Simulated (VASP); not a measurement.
# Rh4S7 (a cell with a defect) in VASP: notebook, part 2 of 2

VASP 6.6.1.

## (4) Single point, PBEsol

File INCAR:

```
PREC = Accurate
ENCUT = 520
EDIFF = 1E-6
ISMEAR = -1
SIGMA = 0.1
LREAL = F
LASPH = T
NELM = 80
ALGO = Normal
ISIF = 2
LWAVE = F
LCHARG = F
GGA = PS
NBANDS = 62
```

File KPOINTS:

```
Automatic mesh
0
Gamma
  3 3 3
```

File POSCAR:

```
Rh4S7
1.0
    5.5860844900      0.0000000000      0.0000000000
    0.0000000000      5.5860844900      0.0000000000
    0.0000000000      0.0000000000      5.5860844900
S Rh
7 4
Direct
    0.3867379743      0.3852924179      0.3886620412
    0.1109322641      0.6126914131      0.8854468651
    1.0389894765     -0.0395631324      0.4605812899
    0.6141473524      0.8885114446      0.1128514975
    0.6183551298      0.6118201409      0.6069186755
    0.8926751840      0.3810726465      0.1119770031
    0.3876155121      0.1067678087      0.8812349704
    0.0041069912     -0.0043042672      0.0055858446
    0.4940020161     -0.0046678492      0.4958551925
    0.5016175471      0.4978243714     -0.0020209147
    0.0037324892      0.5054347110      0.4954867770
```

Potentials or basis: VASP PAW PBE potentials, release 64 (S, Rh_pv).

Started as:

```
> cat potpaw_PBE.64/S/POTCAR potpaw_PBE.64/Rh_pv/POTCAR > POTCAR
> mpirun -np 1 vasp_std > vasp.out
```

OUTCAR:

```text
PREC = Accurate
   ENCUT = 520
   EDIFF = 1E-6
   ISMEAR = -1
   LREAL = F
   LASPH = T
   NELM = 80
   ISIF = 2
   GGA = PS

 ion  position               nearest neighbor table
   1  0.387  0.385  0.389-   5 2.18  11 2.32   9 2.34  10 2.36
   2  0.111  0.613  0.885-   6 2.18   8 2.32  11 2.34  10 2.36
   3  0.039  0.960  0.461-   8 2.56  11 2.56   9 2.56   9 3.06  11 3.06   8 3.06
   4  0.614  0.889  0.113-   7 2.18   9 2.32   8 2.34  10 2.36
   5  0.618  0.612  0.607-   1 2.18  11 2.32   9 2.34  10 2.37
   6  0.893  0.381  0.112-   2 2.18   8 2.32  11 2.34  10 2.37
   7  0.388  0.107  0.881-   4 2.18   9 2.32   8 2.34  10 2.37
   8  0.004  0.996  0.006-   6 2.32   2 2.32   7 2.34   4 2.34   3 2.56   3 3.06
   9  0.494  0.995  0.496-   7 2.32   4 2.32   5 2.34   1 2.34   3 2.56   3 3.06
  10  0.502  0.498  0.998-   2 2.36   1 2.36   4 2.36   7 2.37   5 2.37   6 2.37
  11  0.004  0.505  0.495-   5 2.32   1 2.32   6 2.34   2 2.34   3 2.56   3 3.06

  LATTYP: Found a simple cubic cell.
 ALAT       =     5.5860844900

  Lattice vectors:

[... 197 lines left out ...]
      4     -38.0602      2.00000
      5     -38.0599      2.00000
      6     -38.0549      2.00000
[... 899 lines left out ...]
     61      12.8287      0.00000
     62      13.5963      0.00000

------------------------ aborting loop because EDIFF is reached ----------------------------------------

  FORCE on cell =-STRESS in cart. coord.  units (eV):
  Direction    XX          YY          ZZ          XY          YZ          ZX
  --------------------------------------------------------------------------------------
  -------------------------------------------------------------------------------------
  Total       -4.0494574     -4.0482823     -4.0483967      2.1241733     -2.1246811      2.1239697
  in kB      -37.2207329    -37.2099316    -37.2109833     19.5244148    -19.5290824     19.5225434
  external PRESSURE =     -37.2138826 kB  Pullay stress =       0.0000000 kB

 VOLUME and BASIS-vectors are now :
 -----------------------------------------------------------------------------
  energy-cutoff  :      520.00
  volume of cell :      174.31
      direct lattice vectors                 reciprocal lattice vectors
     5.586084490  0.000000000  0.000000000     0.179016268  0.000000000  0.000000000
     0.000000000  5.586084490  0.000000000     0.000000000  0.179016268  0.000000000
     0.000000000  0.000000000  5.586084490     0.000000000  0.000000000  0.179016268

 POSITION                                       TOTAL-FORCE (eV/Angst)
 -----------------------------------------------------------------------------------
      2.16035      2.15228      2.17110         0.006359      0.073010      0.043882
      0.61968      3.42255      4.94618        -0.043972     -0.006013      0.073207
      0.21780      5.36508      2.57285         0.262363     -0.261962     -0.261737
      3.43068      4.96330      0.63040        -0.073361      0.043550     -0.006285
      3.45418      3.41768      3.39030        -0.060606     -0.003796     -0.025559
      4.98656      2.12870      0.62551         0.025473      0.060816     -0.004081
      2.16525      0.59641      4.92265         0.003956     -0.025941      0.060296
      0.02294      5.56204      0.03120        -0.022942      0.012203      0.062912
      2.75954      5.56001      2.76989        -0.062853      0.023056      0.011974
      2.80208      2.78089      5.57480        -0.022741      0.022459      0.022474
      0.02085      2.82340      2.76783        -0.011675      0.062617      0.022917
 -----------------------------------------------------------------------------------
    total drift:                                0.000522     -0.000419     -0.000474

  FREE ENERGIE OF THE ION-ELECTRON SYSTEM (eV)
  ---------------------------------------------------
  free  energy   TOTEN  =       -68.0583325812 eV

  energy  without entropy=      -67.8393171992  energy(sigma->0) =      -67.94882489
```

stdout:

```text
POSCAR found type information on POSCAR S Rh
 POSCAR found :  2 types and      11 ions
 scaLAPACK will be used
 -----------------------------------------------------------------------------
|                                                                             |
|                                                                             |
|     You enforced a specific xc type in the INCAR file but a different       |
|     I HOPE YOU KNOW WHAT YOU ARE DOING!                                     |
|                                                                             |
 -----------------------------------------------------------------------------

 LDA part: xc-table for (Slater+PW92), standard interpolation
 POSCAR, INCAR and KPOINTS ok, starting setup
 FFT: planning ... GRIDC
 FFT: planning ... GRID_SOFT
 FFT: planning ... GRID
 WAVECAR not read
 entering main loop
```

It took 1.7 min on 1 thread of AMD EPYC 9R45 (Zen 5), shared host; peak memory 0.27 GiB.

Results:

```yaml
Free_energy: -68.0583 eV
Pressure: -3.7 GPa
Largest_force: 0.454 eV/Å
Band_gap_on_the_k_mesh: zero (bands 51 and 52 overlap by 1.28 eV)
```

Forces in eV/Å, atoms in the order of the input:
```
S    0.006  0.073  0.044
S   -0.044 -0.006  0.073
S    0.262 -0.262 -0.262
S   -0.073  0.044 -0.006
S   -0.061 -0.004 -0.026
S    0.025  0.061 -0.004
S    0.004 -0.026  0.060
Rh  -0.023  0.012  0.063
Rh  -0.063  0.023  0.012
Rh  -0.023  0.022  0.022
Rh  -0.012  0.063  0.023
```

Levels at points of the mesh, in eV from the Fermi level:
| k point | band 49 | band 50 | band 51 | band 52 | band 53 | band 54 |
| --- | --- | --- | --- | --- | --- | --- |
| (0.00, 0.00, 0.00) | -1.96 | -1.23 | -1.15 | -1.15 | 0.00 | 0.42 |

Caveat: the k points lie up to 0.37 Å⁻¹ apart, too coarse for converged energies and pressures of a metal; the PAW data sets were made with another functional, which shifts forces and pressure a little.

## (5) Single point, PBEsol

INCAR is that of step 4.

KPOINTS is that of step 4.

File POSCAR:

```
Rh4S7
1.0
    5.5860844900      0.0000000000      0.0000000000
    0.0000000000      5.5860844900      0.0000000000
    0.0000000000      0.0000000000      5.5860844900
S Rh
7 4
Direct
    0.3894826517      0.3828817849      0.3871262606
    0.1122643242      0.6099750203      0.8827845352
    1.0792117468     -0.0797671429      0.4201522559
    0.6165751711      0.8871552174      0.1099226124
    0.6234519020      0.6132753642      0.6065513341
    0.8928287800      0.3759726520      0.1132089930
    0.3861656593      0.1066120645      0.8759353728
    0.0060423361     -0.0069968508      0.0013734128
    0.4979840539     -0.0065971075      0.4929588883
    0.5020203337      0.4974212268     -0.0026395949
    0.0064250729      0.5014587597      0.4933346434
```

Started as:

```
> cat potpaw_PBE.64/S/POTCAR potpaw_PBE.64/Rh_pv/POTCAR > POTCAR
> mpirun -np 1 vasp_std > vasp.out
```

Run time: 1.7 min. Hardware: 1 thread of AMD EPYC 9R45 (Zen 5), shared host; peak memory 0.27 GiB.

Results (log left out):

- Free energy: -68.1665 eV
- Pressure: -2.5 GPa
- Largest force: 0.025 eV/Å
- Band gap on the k mesh: zero (bands 51 and 52 overlap by 0.61 eV)

Forces in eV/Å, atoms in the order of the input:
```
S    0.011  0.013  0.016
S   -0.016 -0.012  0.015
S    0.005 -0.005 -0.004
S   -0.014  0.017 -0.012
S   -0.016 -0.015 -0.008
S    0.008  0.016 -0.016
S    0.016 -0.008  0.015
Rh   0.005 -0.007  0.009
Rh  -0.008 -0.005 -0.007
Rh   0.003 -0.003 -0.003
Rh   0.008  0.008 -0.005
```

Stress tensor (GPa, compression positive):
```
-2.45  1.04  1.04
 1.04 -2.45 -1.04
 1.04 -1.04 -2.45
```

Levels at points of the mesh, in eV from the Fermi level:
```tsv
k point	band 47	band 48	band 49	band 50	band 51	band 52	band 53	band 54
(0.00, 0.00, 0.00)	-2.17	-2.14	-1.53	-1.12	-0.59	-0.59	-0.13	0.39
```

Caveat: the k points lie up to 0.37 Å⁻¹ apart, too coarse for converged energies and pressures of a metal; the PAW data sets were made with another functional, which shifts forces and pressure a little.

## (6) Overview

```csv
cell,gap on the mesh (eV),pressure (GPa),largest force (eV/Å)
"as given, atomic positions A",none,-2.4,0.02
"as given, atomic positions B",none,-3.7,0.45
"as given, atomic positions C",none,-3.7,0.45
"as given, atomic positions D",none,-2.5,0.03
```

Alike in all rows: task single point; level PBEsol; potentials or basis VASP PAW PBE potentials, release 64 (S, Rh_pv); no spin polarisation; k mesh 3 × 3 × 3; cutoff (eV) 520; smearing fermi-dirac 0.1 eV.

Caveats: all runs use coarse meshes; the PAW data sets were made with another functional, which shifts forces and pressure a little.

Absolute energies hang on the potentials; compare differences alone.
